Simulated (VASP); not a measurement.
# BP: structure and properties in VASP, part 2 of 4

Aim: relax BP, then compute properties on the relaxed cell. The start is a cell from a database of measured crystal structures.

VASP 6.6.1; r2SCAN; plane waves and PAW (B, P).

So far, gap on the k-mesh (eV): step 2 (full relaxation (r2SCAN)) 1.44.

## (4) Bands along the symmetry lines (r2SCAN)

The mesh alone shows little of the dispersion and can miss band extrema, so KPOINTS_OPT adds a path through the symmetry points after the self-consistent cycle.

Contents of INCAR:

```
SYSTEM = BP
PREC = Accurate
ENCUT = 420
EDIFF = 1E-06
NELM = 100
ISMEAR = 0
SIGMA = 0.05
LREAL = .FALSE.
ALGO = Normal
METAGGA = R2SCAN
LASPH = .TRUE.
NBANDS = 16
LORBIT = 11
LWAVE = .FALSE.
LCHARG = .FALSE.
KPAR = 2
```

Contents of POSCAR:

```
BP
1.0
    0.0000000000      2.2664321597      2.2664321597
    2.2664321597      0.0000000000      2.2664321597
    2.2664321597      2.2664321597      0.0000000000
B P
1 1
Direct
    0.0000000000      0.0000000000      0.0000000000
    0.2500000000      0.2500000000      0.2500000000
```

Contents of KPOINTS:

```
Automatic mesh
0
Gamma
7 7 7
0 0 0
```

Contents of KPOINTS_OPT:

```
Line mode
16
Line-mode
Reciprocal
  0.00000000   0.00000000   0.00000000 GAMMA
  0.50000000   0.00000000   0.50000000 X

  0.50000000   0.00000000   0.50000000 X
  0.50000000   0.25000000   0.75000000 W

  0.50000000   0.25000000   0.75000000 W
  0.37500000   0.37500000   0.75000000 K

  0.37500000   0.37500000   0.75000000 K
  0.00000000   0.00000000   0.00000000 GAMMA

  0.00000000   0.00000000   0.00000000 GAMMA
  0.50000000   0.50000000   0.50000000 L

  0.50000000   0.50000000   0.50000000 L
  0.62500000   0.25000000   0.62500000 U

  0.62500000   0.25000000   0.62500000 U
  0.50000000   0.25000000   0.75000000 W

  0.50000000   0.25000000   0.75000000 W
  0.50000000   0.50000000   0.50000000 L

  0.50000000   0.50000000   0.50000000 L
  0.37500000   0.37500000   0.75000000 K

  0.62500000   0.25000000   0.62500000 U
  0.50000000   0.00000000   0.50000000 X
```

The projector-augmented-wave data sets are B and P (PBE family, release 64).

Command:

```console
$ mpirun -np 2 vasp_std
```

Output:

```text
[banner, memory and clock lines left out]
running    2 mpi-ranks, on    1 nodes
 distrk:  each k-point on    1 cores,    2 groups
 distr:  one band on    1 cores,    1 groups

 POSCAR found type information on POSCAR B P
 POSCAR found :  2 types and       2 ions
 [... a notice as in an earlier step ...]

 LDA part: xc-table for (None), standard interpolation
 POSCAR, INCAR and KPOINTS ok, starting setup
 FFT: planning ... GRIDC
 FFT: planning ... GRID_SOFT
 FFT: planning ... GRID
 WAVECAR not read
 entering main loop
       N       E                     dE             d eps       ncg     rms          rms(c)
DAV:   1     0.389138878612E+00    0.38914E+00   -0.36180E+03   640   0.398E+02
DAV:   2    -0.187392513630E+02   -0.19128E+02   -0.18349E+02   888   0.821E+01
DAV:   3    -0.191732127106E+02   -0.43396E+00   -0.43348E+00   744   0.101E+01
DAV:   4    -0.191740531537E+02   -0.84044E-03   -0.84043E-03   824   0.557E-01
DAV:   5    -0.191740554459E+02   -0.22922E-05   -0.22922E-05   760   0.276E-02    0.796E+00
DAV:   6    -0.173561209513E+02    0.18179E+01   -0.86583E-01   704   0.363E+00    0.470E+00
DAV:   7    -0.173066187925E+02    0.49502E-01   -0.17226E-01   840   0.167E+00    0.148E+00
DAV:   8    -0.173041294228E+02    0.24894E-02   -0.14723E-02   768   0.653E-01    0.174E-01
DAV:   9    -0.173043947770E+02   -0.26535E-03   -0.85294E-04   760   0.142E-01    0.750E-02
DAV:  10    -0.173044294121E+02   -0.34635E-04   -0.85546E-05   768   0.446E-02    0.210E-02
DAV:  11    -0.173044288033E+02    0.60880E-06   -0.78702E-06   864   0.120E-02
   1 F= -.17304429E+02 E0= -.17304429E+02  d E =-.211076E-25
 Start KPOINTS_OPT (optional k-point list driver)
k-point batch [1-20\160]
       N       E                     dE             ncg
DAV:   1     0.639205849653E+03   -0.36233E+04      640
DAV:   2     0.213754500780E+03   -0.42545E+03      832
DAV:   3     0.202486049793E+03   -0.11268E+02      800
DAV:   4     0.202463527849E+03   -0.22522E-01      800
DAV:   5     0.202463466628E+03   -0.61221E-04      816
DAV:   6     0.202463466404E+03   -0.22453E-06      704
[...]
k-point batch [141-160\160]
       N       E                     dE             ncg
DAV:   1     0.413087973896E+03   -0.61906E+04      640
DAV:   2     0.108300954319E+02   -0.40226E+03      904
DAV:   3     0.350229764282E+01   -0.73278E+01      736
DAV:   4     0.348576528108E+01   -0.16532E-01      864
DAV:   5     0.348571215720E+01   -0.53124E-04      760
DAV:   6     0.348571194021E+01   -0.21698E-06      816
```

Wall time 23 s (2 MPI ranks of Intel Xeon Platinum 8375C at 2.90GHz (Ice Lake), shared host); peak memory 0.26 GiB; 45 s of CPU time.

Parts of OUTCAR (step 4):

```text
The static configuration has the point symmetry T_d .

 Found     20 irreducible k-points:

   k-points           NKPTS =     20   k-points in BZ     NKDIM =     20   number of bands    NBANDS=     16

   NELECT =       8.0000    total number of electrons

 E-fermi :   7.7882

 k-point     1 :       0.0000    0.0000    0.0000
  band No.  band energies     occupation
      1      -8.8598      2.00000
      2       7.4318      2.00000
      3       7.4318      2.00000
      4       7.4318      2.00000
      5      11.0758      0.00000
      6      11.0758      0.00000
      7      11.0758      0.00000
      8      15.4971      0.00000
      9      19.8611      0.00000
    ...

 k-point     2 :       0.1429    0.0000    0.0000
  band No.  band energies     occupation
      1      -8.4735      2.00000
      2       5.0387      2.00000
      3       6.8706      2.00000
      4       6.8706      2.00000
      5      11.7467      0.00000
      6      11.8527      0.00000
      7      11.8527      0.00000
      8      16.5328      0.00000
      9      19.0469      0.00000
    ...

  Total        0.0018786      0.0018786      0.0018786      0.0000000      0.0000000     -0.0000000
  in kB        0.1292671      0.1292671      0.1292671      0.0000000      0.0000000     -0.0000000
  external PRESSURE =       0.1292671 kB  Pullay stress =       0.0000000 kB

 POSITION                                       TOTAL-FORCE (eV/Angst)
 -----------------------------------------------------------------------------------
      0.00000      0.00000      0.00000        -0.000000     -0.000000      0.000000
      1.13322      1.13322      1.13322         0.000000      0.000000     -0.000000
 -----------------------------------------------------------------------------------
    total drift:                                0.000000      0.000000      0.000000

  FREE ENERGIE OF THE ION-ELECTRON SYSTEM (eV)
  ---------------------------------------------------
  free  energy   TOTEN  =       -17.3044288033 eV

  energy  without entropy=      -17.3044288033  energy(sigma->0) =      -17.30442880

[... 9 parts as in an earlier step ...]

[... 4 further parts left out ...]
```

Numbers from this step:

* bands: 16
* Fermi energy: 7.788 eV
* pressure: 0.01293 GPa
* least gap on mesh and path: 1.441 eV
* least direct gap on mesh and path: 3.644 eV
* conduction bottom at k: 0.4, 0, 0.4

Electronic bands along the path, in eV, zero at the valence-band top; v1 is the highest filled band, c1 the lowest empty one:

| point | v3 | v2 | v1 | c1 | c2 | c3 | c4 |
| --- | --- | --- | --- | --- | --- | --- | --- |
| Γ | 0.00 | 0.00 | 0.00 | 3.64 | 3.64 | 3.64 | 8.07 |
| 0.47 of the way | -3.52 | -2.70 | -2.70 | 2.15 | 5.74 | 7.87 | 7.87 |
| X | -9.15 | -4.36 | -4.36 | 1.53 | 1.90 | 13.10 | 13.10 |
| 0.47 of the way | -8.95 | -5.11 | -5.05 | 2.98 | 3.48 | 11.24 | 12.06 |
| W | -8.63 | -5.94 | -5.75 | 5.78 | 7.20 | 7.83 | 7.97 |
| 0.47 of the way | -8.65 | -6.33 | -4.75 | 4.02 | 6.58 | 9.03 | 9.76 |
| K | -8.71 | -6.52 | -3.71 | 2.40 | 6.46 | 10.45 | 11.44 |
| 0.47 of the way | -5.55 | -4.39 | -1.32 | 4.85 | 5.69 | 6.84 | 9.01 |
| Γ | 0.00 | 0.00 | 0.00 | 3.64 | 3.64 | 3.64 | 8.07 |
| 0.53 of the way | -5.52 | -1.27 | -1.27 | 4.36 | 5.14 | 5.14 | 10.58 |
| L | -9.53 | -1.87 | -1.87 | 4.16 | 5.03 | 5.03 | 10.93 |
| 0.53 of the way | -9.01 | -4.66 | -2.79 | 3.49 | 7.25 | 7.54 | 10.21 |
| U | -8.71 | -6.52 | -3.71 | 2.40 | 6.46 | 10.45 | 11.44 |
| 0.47 of the way | -8.66 | -6.37 | -4.56 | 3.69 | 6.55 | 9.25 | 10.09 |
| W | -8.63 | -5.94 | -5.75 | 5.78 | 7.20 | 7.83 | 7.97 |
| 0.47 of the way | -8.86 | -5.01 | -3.46 | 4.61 | 5.67 | 9.31 | 10.35 |
| L | -9.53 | -1.87 | -1.87 | 4.16 | 5.03 | 5.03 | 10.93 |
| 0.53 of the way | -9.01 | -4.66 | -2.79 | 3.49 | 7.25 | 7.54 | 10.21 |
| K | -8.71 | -6.52 | -3.71 | 2.40 | 6.46 | 10.45 | 11.44 |
| jump to U | -8.71 | -6.52 | -3.71 | 2.40 | 6.46 | 10.45 | 11.44 |
| 0.47 of the way | -9.01 | -5.42 | -4.17 | 1.89 | 3.47 | 12.15 | 12.53 |
| X | -9.15 | -4.36 | -4.36 | 1.53 | 1.90 | 13.10 | 13.10 |

Of the projections kept (B, P), the largest for each band there; the rest of the weight can lie on other orbitals:

```csv
point,v3,v2,v1,c1,c2,c3,c4
Γ,B 0.54,B 0.54,B 0.54,P 0.65,P 0.65,P 0.65,B 0.56
X,B 0.61,P 0.55,P 0.55,B 0.74,P 0.60,B 0.64,B 0.64
W,B 0.66,P 0.63,B 0.51,B 1.00,P 1.00,B 0.67,P 0.58
K,B 0.62,P 0.57,P 0.54,B 0.59,B 0.57,B 0.57,B 0.54
Γ,B 0.54,B 0.54,B 0.54,P 0.65,P 0.65,P 0.65,B 0.56
L,B 0.51,P 0.52,P 0.52,B 0.54,P 0.55,P 0.55,B 0.84
```

The electronic bands as a text plot (rows in eV, shown from -8.0 to 7.1 only):

```
    6.8 |   +         +++   ++              +  +++ +  +      +
    6.1 |            +        +                     +     +
    5.5 |  +         ++      + +       +   +      ++ +++ +
    4.9 | +  +      +        ++++    ++ +++      +  +  ++     +
    4.2 |     +     +  +    +  ++  +++++++++         ++++++
    3.6 |+                 +     +++        +   +          +
    3.0 | ++   +   +     ++                  +              +  +
    2.4 |   +   + ++    +                     ++             ++
    1.7 |    ++++++                                            ++
    1.1 |
    0.5 |
   -0.2 |*                      ****
   -0.8 | *                   ***  ***
   -1.4 |  *                 *  *     **
   -2.0 |   *               *       *   ****           ****
   -2.7 |   *              *   *           **         ** * *
   -3.3 |    **          **   **             **      **   * *
   -3.9 |      *        *     *      *      *  *    *        ***
   -4.5 |    *  ***    *     *                  *    *     *    *
   -5.2 |     *    **                            * *           *
   -5.8 |           ***    ***        *      *    * *       *
   -6.4 |              ****                   **** *         **
   -7.1 |      *            *          *
   -7.7 |                  *
         Γ       X    W  K        Γ      L     U  W     L   K|U X
```

The path finds the gap of the mesh within 0.02 eV, so the mesh comes close to both band edges.

## (5) Total and projected DOS (r2SCAN)

Here the states are counted by energy and projected on the atoms. The mesh is finer than in the run before.

Changes to INCAR since step 4:

```diff
@@ -5,3 +5,3 @@
 NELM = 100
-ISMEAR = 0
+ISMEAR = -5
 SIGMA = 0.05
@@ -16 +16,2 @@
 KPAR = 2
+NEDOS = 2001
```

POSCAR is that of step 4.

Contents of KPOINTS:

```
Automatic mesh
0
Gamma
11 11 11
0 0 0
```

Command:

```console
$ mpirun -np 2 vasp_std
```

Output:

```text
[... set-up lines as in an earlier step ...]
 entering main loop
       N       E                     dE             d eps       ncg     rms          rms(c)
DAV:   1     0.178727359591E+01    0.17873E+01   -0.34581E+03  1792   0.394E+02
DAV:   2    -0.187397878511E+02   -0.20527E+02   -0.19883E+02  2400   0.880E+01
DAV:   3    -0.191777126854E+02   -0.43792E+00   -0.43745E+00  2144   0.103E+01
DAV:   4    -0.191785834775E+02   -0.87079E-03   -0.87077E-03  2336   0.568E-01
DAV:   5    -0.191785858115E+02   -0.23340E-05   -0.23340E-05  2112   0.283E-02    0.796E+00
DAV:   6    -0.173615829341E+02    0.18170E+01   -0.86059E-01  2016   0.362E+00    0.469E+00
DAV:   7    -0.173123532844E+02    0.49230E-01   -0.17193E-01  2264   0.167E+00    0.148E+00
DAV:   8    -0.173099022423E+02    0.24510E-02   -0.14687E-02  2256   0.650E-01    0.173E-01
DAV:   9    -0.173101654242E+02   -0.26318E-03   -0.84489E-04  2184   0.142E-01    0.734E-02
DAV:  10    -0.173101968822E+02   -0.31458E-04   -0.85375E-05  2120   0.439E-02    0.202E-02
DAV:  11    -0.173101963882E+02    0.49403E-06   -0.75042E-06  2472   0.119E-02
   1 F= -.17310196E+02 E0= -.17310196E+02  d E =0.000000E+00
```

The job ended after 15 s (2 MPI ranks; peak memory 0.25 GiB).

OUTCAR, selected parts (step 5):

```text
   k-points           NKPTS =     56   k-points in BZ     NKDIM =     56   number of bands    NBANDS=     16

   NELECT =       8.0000    total number of electrons

 E-fermi :   7.4490

 k-point     1 :       0.0000    0.0000    0.0000
  band No.  band energies     occupation
      1      -8.8615      2.00000
      2       7.4296      2.00000
      3       7.4296      2.00000
      4       7.4296      2.00000
      5      11.0743      0.00000
      6      11.0743      0.00000
      7      11.0743      0.00000
      8      15.4946      0.00000
      9      19.8609      0.00000
    ...

  Total       -0.0046168     -0.0046168     -0.0046168     -0.0000000     -0.0000000     -0.0000000
  in kB       -0.3176857     -0.3176857     -0.3176857     -0.0000000     -0.0000000     -0.0000000
  external PRESSURE =      -0.3176857 kB  Pullay stress =       0.0000000 kB

 POSITION                                       TOTAL-FORCE (eV/Angst)
 -----------------------------------------------------------------------------------
      0.00000      0.00000      0.00000         0.000000      0.000000     -0.000000
      1.13322      1.13322      1.13322        -0.000000     -0.000000      0.000000
 -----------------------------------------------------------------------------------
    total drift:                                0.000000      0.000000      0.000000

  FREE ENERGIE OF THE ION-ELECTRON SYSTEM (eV)
  ---------------------------------------------------
  free  energy   TOTEN  =       -17.3101963882 eV

  energy  without entropy=      -17.3101963882  energy(sigma->0) =      -17.31019639

[... 6 parts as in an earlier step ...]

[... 10 further parts left out ...]
```

This step gave:

* irreducible k-points: 56
* free energy (TOTEN): -17.31 eV
* Fermi energy: 7.449 eV
* pressure: -0.03177 GPa
* conduction bottom at k: 0.4545, 0.4545, 0
* gap on the k-mesh: 1.473 eV
* least direct gap on the k-mesh: 3.645 eV

The density of states has structure finer than the step of the table below, so its rows give means over 1 eV, whole bins alone (the curve runs from -12.0 to 9.47 eV). Peaks (eV: height): total -8.6: 1.83, 4.3: 2.01, 5.4: 1.76, 5.9: 1.55; P p -8.6: 0.361, -4.3: 0.328, 5.4: 0.293, 5.9: 0.255; B p -4.3: 0.266, 4.3: 0.284, 5.4: 0.196, 9.1: 0.186; B s -8.6: 0.485, 4.3: 0.138, 5.4: 0.112, 8.5: 0.0974; P s -11.3: 0.301, -8.6: 0.0844, 4.3: 0.164, 5.4: 0.0736.

States under -12.0 eV and over 9.5 eV are left out. The density of states by energy, zero at the valence-band top; means over each step; values in states/eV/cell:

```
energy (eV)   total      P p     B p      B s      P s
        -11   0.260  0.00333  0.0249   0.0124    0.123
        -10       0        0       0        0        0
         -9   0.508    0.102  0.0334    0.116   0.0231
         -8   0.658    0.129  0.0511    0.140   0.0500
         -7   0.310   0.0623  0.0342   0.0487   0.0320
         -6   0.682    0.166   0.117   0.0402   0.0280
         -5   0.787    0.203   0.156   0.0353   0.0240
         -4    1.05    0.292   0.240   0.0263   0.0184
         -3   0.952    0.278   0.239   0.0164   0.0119
         -2   0.733    0.221   0.201  0.00770  0.00576
         -1   0.290   0.0859  0.0851  0.00304  0.00235
          0  0.0330  0.00946  0.0102   3.0e-4   2.3e-4
          1  3.2e-4   1.5e-5  1.5e-5   3.8e-5   1.3e-5
          2   0.202   0.0134  0.0159   0.0179  0.00970
          3   0.548   0.0428  0.0617   0.0315   0.0295
          4    1.22    0.103   0.175   0.0605   0.0775
          5   0.857    0.115   0.125   0.0356   0.0388
          6    1.19    0.196   0.147   0.0577   0.0397
          7   0.794    0.134   0.119   0.0377   0.0256
          8   0.790    0.115   0.128   0.0515   0.0383
```

The gap on this mesh is 1.47 eV. In the top eV of the valence band the largest shares in the PAW spheres are B p 30 % and P p 29 %. The rest lies in smaller channels or between the spheres.

(Continued in part 3 of 4.)

[Lines on the potential files, build, host, timing and source positions are cut from VASP's logs without a mark.]

[Logs are printed without paths, hosts, clocks, repeated set-up lines and the standing remarks that a program may print on its own settings, such as how far it seeks lower states.]

[Hosts, paths, dates, database ids (printed as entryN), source tags and the programs' standing remarks are cut or masked in the printed files.]

[A measured line is paired with the nearest computed mode of its activity, which favours agreement.]

[In band tables of VASP the shares of atoms and orbitals are scaled to a sum of 1 inside the atoms' spheres.]
